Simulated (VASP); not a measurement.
# ZrAu (P4/mmm) in VASP: single point with PBEsol

Aim: the single point of ZrAu with PBEsol.

Program: VASP 6.6.1. These are calculated values, not measurements. Logs are shortened: lines on timing, memory, paths and dates and some standing lists are left out, and cuts for length are marked.

## 1. The cell of the first run

Symmetry: P4/mmm, No. 123, tetragonal system. The conventional cell has a = 3.166 Å, b = 3.166 Å, c = 3.918 Å, α = 90.00°, β = 90.00°, γ = 90.00°. Within 4.0 Å of Zr (site symmetry 4/mmm) lie 8 Au at 2.97 Å and 6 Zr at 3.17 to 3.92 Å. Au (site symmetry 4/mmm) has 8 Zr at 2.97 Å and 6 Au at 3.17 to 3.92 Å within 4.0 Å.

## 2. Single point, PBEsol

The input, INCAR:

```
SYSTEM = ZrAu
PREC = Accurate ; ENCUT = 500
EDIFF = 1E-6 ; ISMEAR = 0
SIGMA = 0.05 ; LREAL = .False.
LASPH = .True. ; NELM = 120
ALGO = Normal ; ISIF = 2
LWAVE = .False. ; LCHARG = .True.
GGA = PS ; LELF = .True.
LVHAR = .True. ; NBANDS = 18
GGA_COMPAT = .False.
```

The input, KPOINTS:

```
regular mesh
0
Gamma
  12 12 10
  0 0 0
```

The input, POSCAR:

```
ZrAu
1.0
    3.1656557200      0.0000000000      0.0000000000
    0.0000000000      3.1656557200      0.0000000000
    0.0000000000      0.0000000000      3.9175442800
Zr Au
1 1
Direct
    0.0000000000      0.0000000000      0.0000000000
    0.5000000000      0.5000000000      0.5000000000
```

Potentials or basis: VASP PAW PBE potentials, release 64 (Zr_sv, Au).

Command:

```console
> cat potpaw_PBE.64/Zr_sv/POTCAR potpaw_PBE.64/Au/POTCAR > POTCAR
> mpirun -np 1 vasp_std > vasp.out
```

OUTCAR:

```text
SYSTEM = ZrAu
   PREC = Accurate
   ENCUT = 500
   EDIFF = 1E-6
   ISMEAR = 0
   LREAL = .False.
   LASPH = .True.
   NELM = 120
   ISIF = 2
   GGA = PS

 ion  position               nearest neighbor table
   1  0.000  0.000  0.000-   2 2.97   2 2.97   2 2.97   2 2.97   2 2.97   2 2.97   2 2.97   2 2.97

   2  0.500  0.500  0.500-   1 2.97   1 2.97   1 2.97   1 2.97   1 2.97   1 2.97   1 2.97   1 2.97

  LATTYP: Found a simple tetragonal cell.
 ALAT       =     3.1656557200
 C/A-ratio  =     1.2375143182

  Lattice vectors:

 A1 = (   3.1656557200,   0.0000000000,   0.0000000000)
 A2 = (   0.0000000000,   3.1656557200,   0.0000000000)
 A3 = (   0.0000000000,   0.0000000000,   3.9175442800)

Analysis of symmetry for initial positions (statically):
=====================================================================
 Subroutine PRICEL returns:
 Original cell was already a primitive cell.

 Routine SETGRP: Setting up the symmetry group for a
 simple tetragonal supercell.

 Subroutine GETGRP returns: Found 16 space group operations
 (whereof 16 operations were pure point group operations)
 out of a pool of 16 trial point group operations.

The static configuration has the point symmetry D_4h.

Analysis of symmetry for dynamics (positions and initial velocities):
=====================================================================
 Subroutine PRICEL returns:
 Original cell was already a primitive cell.

 Routine SETGRP: Setting up the symmetry group for a
 simple tetragonal supercell.

 Subroutine GETGRP returns: Found 16 space group operations
 (whereof 16 operations were pure point group operations)
 out of a pool of 16 trial point group operations.

The dynamic configuration has the point symmetry D_4h.

 Subroutine INISYM returns: Found 16 space group operations
 (whereof 16 operations are pure point group operations),
 and found     1 'primitive' translations

----------------------------------------------------------------------------------------

                                     Primitive cell

  volume of cell :      39.2592

  direct lattice vectors                    reciprocal lattice vectors
     3.165655720  0.000000000  0.000000000     0.315890321  0.000000000  0.000000000
     0.000000000  3.165655720  0.000000000     0.000000000  0.315890321  0.000000000
     0.000000000  0.000000000  3.917544280     0.000000000  0.000000000  0.255261952

  length of vectors
     3.165655720  3.165655720  3.917544280     0.315890321  0.315890321  0.255261952

  position of ions in fractional coordinates (direct lattice)
     0.000000000  0.000000000  0.000000000
     0.500000000  0.500000000  0.500000000

  ion indices of the primitive-cell ions
   primitive index   ion index
                 1           1
                 2           2

----------------------------------------------------------------------------------------

 KPOINTS: regular mesh

Automatic generation of k-mesh.
 Grid dimensions read from file:
 generate k-points for:   12   12   10

 Generating k-lattice:

  Cartesian coordinates                     Fractional coordinates (reciprocal lattice)
     0.026324193  0.000000000  0.000000000     0.083333333  0.000000000  0.000000000
     0.000000000  0.026324193  0.000000000     0.000000000  0.083333333  0.000000000
     0.000000000  0.000000000  0.025526195     0.000000000  0.000000000  0.100000000

  Length of vectors
     0.026324193  0.026324193  0.025526195

  Shift w.r.t. Gamma in fractional coordinates (k-lattice)
     0.000000000  0.000000000  0.000000000

 Subroutine IBZKPT returns following result:
 ===========================================

 Found    168 irreducible k-points:

 Following reciprocal coordinates:
            Coordinates               Weight
  0.000000  0.000000  0.000000      1.000000
  0.083333  0.000000  0.000000      4.000000
  0.166667  0.000000  0.000000      4.000000
  0.250000  0.000000  0.000000      4.000000
  0.333333  0.000000  0.000000      4.000000
  0.416667  0.000000  0.000000      4.000000
[... 16 lines left out ...]
  0.333333  0.333333  0.000000      4.000000
  0.416667  0.333333  0.000000      8.000000
 [... further k-points ...]
   k-points           NKPTS =    168   k-points in BZ     NKDIM =    168   number of bands    NBANDS=     18
   number of dos      NEDOS =    301   number of ions     NIONS =      2
   total plane-waves  NPLWV =  17280
   dimension x,y,z NGX =    24 NGY =   24 NGZ =   30
   dimension x,y,z NGXF=    48 NGYF=   48 NGZF=   60
   ions per type =               1   1
   NGX,Y,Z   is equivalent  to a cutoff of  12.60, 12.60, 12.73 a.u.
   NGXF,Y,Z  is equivalent  to a cutoff of  25.21, 25.21, 25.46 a.u.
 SYSTEM =  ZrAu
   PREC   = accura    normal or accurate (medium, high low for compatibility)
   ISTART =      0    job   : 0-new  1-cont  2-samecut
   ICHARG =      2    charge: 1-file 2-atom 10-const
   ISPIN  =      1    spin polarized calculation?
   LNONCOLLINEAR =      F non collinear calculations
   LSORBIT =      F    spin-orbit coupling
   LASPH  =      T    aspherical Exc in radial PAW
   ENCUT  =  500.0 eV  36.75 Ry    6.06 a.u.   5.77  5.77  7.14*2*pi/ulx,y,z
   NELM   =    120;   NELMIN=  2; NELMDL= -5     # of ELM steps
   EDIFF  = 0.1E-05   stopping-criterion for ELM
   LREAL  =      F    real-space projection
   EDIFFG = 0.1E-04   stopping-criterion for IOM
   NSW    =      0    number of steps for IOM
   IBRION =     -1    ionic relax: 0-MD 1-quasi-New 2-CG
   NFREE  =      0    steps in history (QN), initial steepest desc. (CG)
   ISIF   =      2    stress and relaxation
   ISYM   =      2    0-nonsym 1-usesym 2-fastsym
   POTIM  = 0.5000    time-step for ionic-motion
   TEBEG  =    0.0;   TEEND  =   0.0 temperature during run
   PSTRESS=    0.0 pullay stress
   NELECT =      23.0000    total number of electrons
   NUPDOWN=      -1.0000    fix difference up-down
   EMIN   =  10.00;   EMAX   =-10.00  energy-range for DOS
   EFERMI =   0.00;   METHOD = LEGACY
   ISMEAR =     0;   SIGMA  =   0.05  broadening in eV -4-tet -1-fermi 0-gaus
   EFERMI_NEDOS =   21; number of points for ismear=-14 and -15
   IALGO  =     38    algorithm
   IMIX   =      4    mixing-type and parameters
     AMIX     =   0.40;   BMIX     =  1.00
     AMIX_MAG =   1.60;   BMIX_MAG =  1.00
  volume/ion in A,a.u.               =      19.63       132.47
  Fermi-wavevector in a.u.,A,eV,Ry     =   1.369842  2.588625 25.530870  1.876466
  Thomas-Fermi vector in A             =   2.495681
   LORBIT       =      0    0 simple, 1 ext, 2 COOP (PROOUT), +10 PAW based schemes
   GGA     = PS    functional components
   LHFCALC =     F    Hartree Fock is set to
   AEXX    =    0.0000 exact exchange contribution
   IVDW    =     0    specifies the selected vdW correction
   LEPSILON=     F    determine dielectric tensor
   LRPA    =     F    only Hartree local field effects (RPA)
 non-spin polarized calculation
 Gauss-broadening in eV      SIGMA  =   0.05
  energy-cutoff  :      500.00
  volume of cell :       39.26
 maximum number of plane-waves:      1032
 NGX is ok and might be reduce to    24
   NGX = 11   NGY = 11   NGZ = 15

 number of electron      23.0000003 magnetization

 Free energy of the ion-electron system (eV)
  ---------------------------------------------------
  ext. energy  EPLUGINS =         0.00000000
  ---------------------------------------------------
  free energy    TOTEN  =       -14.05800928 eV

  energy without entropy =      -14.05553116  energy(sigma->0) =      -14.05677022

 E-fermi :   9.6209     XC(G=0): -12.0666

 val. band max:        9.6119221020   @ k =   0.4167   0.0000   0.2000
 cond. band min:       9.6220465007   @ k =   0.4167   0.3333   0.2000
 fundamental gap:      0.0101243987
 Fermi energy:         9.6208930564

 k-point     1 :       0.0000    0.0000    0.0000
  band No.  band energies     occupation
      1     -39.4150      2.00000
      2     -17.5203      2.00000
      3     -17.1392      2.00000
      4     -17.1392      2.00000
      5       1.3957      2.00000
      6       3.4915      2.00000
[... 10 lines left out ...]
     17      17.7812      0.00000
     18      17.7812      0.00000

 k-point     2 :       0.0833    0.0000    0.0000
  band No.  band energies     occupation
      1     -39.4113      2.00000
      2     -17.5167      2.00000
      3     -17.1813      2.00000
      4     -17.1359      2.00000
      5       1.5395      2.00000
      6       3.5483      2.00000
[... 10 lines left out ...]
     17      16.9894      0.00000
     18      18.2328      0.00000

 k-point     3 :       0.1667    0.0000    0.0000
  band No.  band energies     occupation
      1     -39.4012      2.00000
      2     -17.5069      2.00000
      3     -17.2948      2.00000
      4     -17.1269      2.00000
      5       1.9527      2.00000
      6       3.6777      2.00000
[... 10 lines left out ...]
     17      15.8130      0.00000
     18      19.3124      0.00000

 k-point     4 :       0.2500    0.0000    0.0000
  band No.  band energies     occupation
      1     -39.3872      2.00000
      2     -17.4935      2.00000
      3     -17.4465      2.00000
      4     -17.1145      2.00000
      5       2.5707      2.00000
      6       3.8721      2.00000
[... 10 lines left out ...]
     17      17.2914      0.00000
     18      20.6979      0.00000

 k-point     5 :       0.3333    0.0000    0.0000
  band No.  band energies     occupation
      1     -39.3732      2.00000
      2     -17.5944      2.00000
      3     -17.4800      2.00000
      4     -17.1021      2.00000
      5       3.2314      2.00000
      6       4.1250      2.00000
[... 10 lines left out ...]
     17      18.8421      0.00000
     18      20.1247      0.00000

 k-point     6 :       0.4167    0.0000    0.0000
  band No.  band energies     occupation
      1     -39.3630      2.00000
      2     -17.7005      2.00000
      3     -17.4701      2.00000
      4     -17.0930      2.00000
      5       3.6646      2.00000
      6       4.3846      2.00000
[... 10 lines left out ...]
     17      19.4730      0.00000
     18      20.4313      0.00000

 k-point     7 :       0.5000    0.0000    0.0000
  band No.  band energies     occupation
      1     -39.3592      2.00000
      2     -17.7389      2.00000
      3     -17.4665      2.00000
      4     -17.0896      2.00000
      5       3.7931      2.00000
      6       4.4961      2.00000
[... 10 lines left out ...]
     17      19.0750      0.00000
     18      21.6845      0.00000

 k-point     8 :       0.0833    0.0833    0.0000
  band No.  band energies     occupation
      1     -39.4076      2.00000
      2     -17.5131      2.00000
      3     -17.1811      2.00000
      4     -17.1745      2.00000
      5       1.6813      2.00000
      6       3.6226      2.00000
[... 10 lines left out ...]
     17      17.2961      0.00000
     18      17.5594      0.00000
[... 229 lines left out ...]
     17      16.6943      0.00000
     18      18.5041      0.00000

 k-point    20 :       0.3333    0.2500    0.0000
  band No.  band energies     occupation
      1     -39.3466      2.00000
      2     -17.5526      2.00000
      3     -17.4464      2.00000
      4     -17.3902      2.00000
      5       3.6974      2.00000
      6       4.1545      2.00000
[... 10 lines left out ...]
     17      17.2874      0.00000
     18      19.2257      0.00000

 k-point    21 :       0.4167    0.2500    0.0000
  band No.  band energies     occupation
      1     -39.3366      2.00000
      2     -17.6543      2.00000
      3     -17.4348      2.00000
      4     -17.3772      2.00000
      5       3.8453      2.00000
      6       4.0771      2.00000
[... 10 lines left out ...]
     17      18.0920      0.00000
     18      19.9692      0.00000

 k-point    22 :       0.5000    0.2500    0.0000
  band No.  band energies     occupation
      1     -39.3330      2.00000
      2     -17.6912      2.00000
      3     -17.4306      2.00000
      4     -17.3723      2.00000
      5       3.9117      2.00000
      6       4.0177      2.00000
[... 10 lines left out ...]
     17      18.6667      0.00000
     18      20.2106      0.00000

 k-point    23 :       0.3333    0.3333    0.0000
  band No.  band energies     occupation
      1     -39.3332      2.00000
      2     -17.5397      2.00000
      3     -17.5214      2.00000
      4     -17.4295      2.00000
      5       3.6598      2.00000
      6       3.9804      2.00000
[... 10 lines left out ...]
     17      16.7844      0.00000
     18      19.2875      0.00000

 k-point    24 :       0.4167    0.3333    0.0000
  band No.  band energies     occupation
      1     -39.3234      2.00000
      2     -17.6311      2.00000
      3     -17.5146      2.00000
      4     -17.4170      2.00000
      5       3.5992      2.00000
      6       3.8450      2.00000
[... 10 lines left out ...]
     17      17.1614      0.00000
     18      19.2956      0.00000

 [... further k-points ...]
[... 5 lines left out ...]
  --------------------------------------------------------------------------------------
  -------------------------------------------------------------------------------------
  Total       -1.2022528     -1.2022528     -0.5852167      0.0000000     -0.0000000      0.0000000
  in kB      -49.0642418    -49.0642418    -23.8828415      0.0000000     -0.0000000      0.0000000
  external PRESSURE =     -40.6704417 kB  Pullay stress =       0.0000000 kB

 VOLUME and BASIS-vectors are now :
 -----------------------------------------------------------------------------
  energy-cutoff  :      500.00
  volume of cell :       39.26
      direct lattice vectors                 reciprocal lattice vectors
     3.165655720  0.000000000  0.000000000     0.315890321  0.000000000  0.000000000
     0.000000000  3.165655720  0.000000000     0.000000000  0.315890321  0.000000000
     0.000000000  0.000000000  3.917544280     0.000000000  0.000000000  0.255261952

 POSITION                                       TOTAL-FORCE (eV/Angst)
 -----------------------------------------------------------------------------------
      0.00000      0.00000      0.00000         0.000000      0.000000      0.000000
      1.58283      1.58283      1.95877         0.000000      0.000000      0.000000
 -----------------------------------------------------------------------------------
    total drift:                                0.000000      0.000000     -0.000000

  FREE ENERGIE OF THE ION-ELECTRON SYSTEM (eV)
  ---------------------------------------------------
  free  energy   TOTEN  =       -14.0580092794 eV

  energy  without entropy=      -14.0555311574  energy(sigma->0) =      -14.05677022
```

Wall time 59 s (1 thread of Intel Xeon 8481C, shared host); peak memory 0.24 GiB.

What came out:

```
Free energy            : -14.0580 eV
Pressure               : -4.1 GPa
Band gap on the k mesh : zero (an odd number of electrons rules out a gap without spin polarisation)
```

Stress tensor (GPa, compression positive):
```
-4.91  0.00  0.00
 0.00 -4.91  0.00
 0.00  0.00 -2.39
```

Caveat: the cell stands under tension; the PAW data sets were made with another functional, which shifts forces and pressure a little; spin-orbit coupling is left out, which moves the levels of the heavy elements.
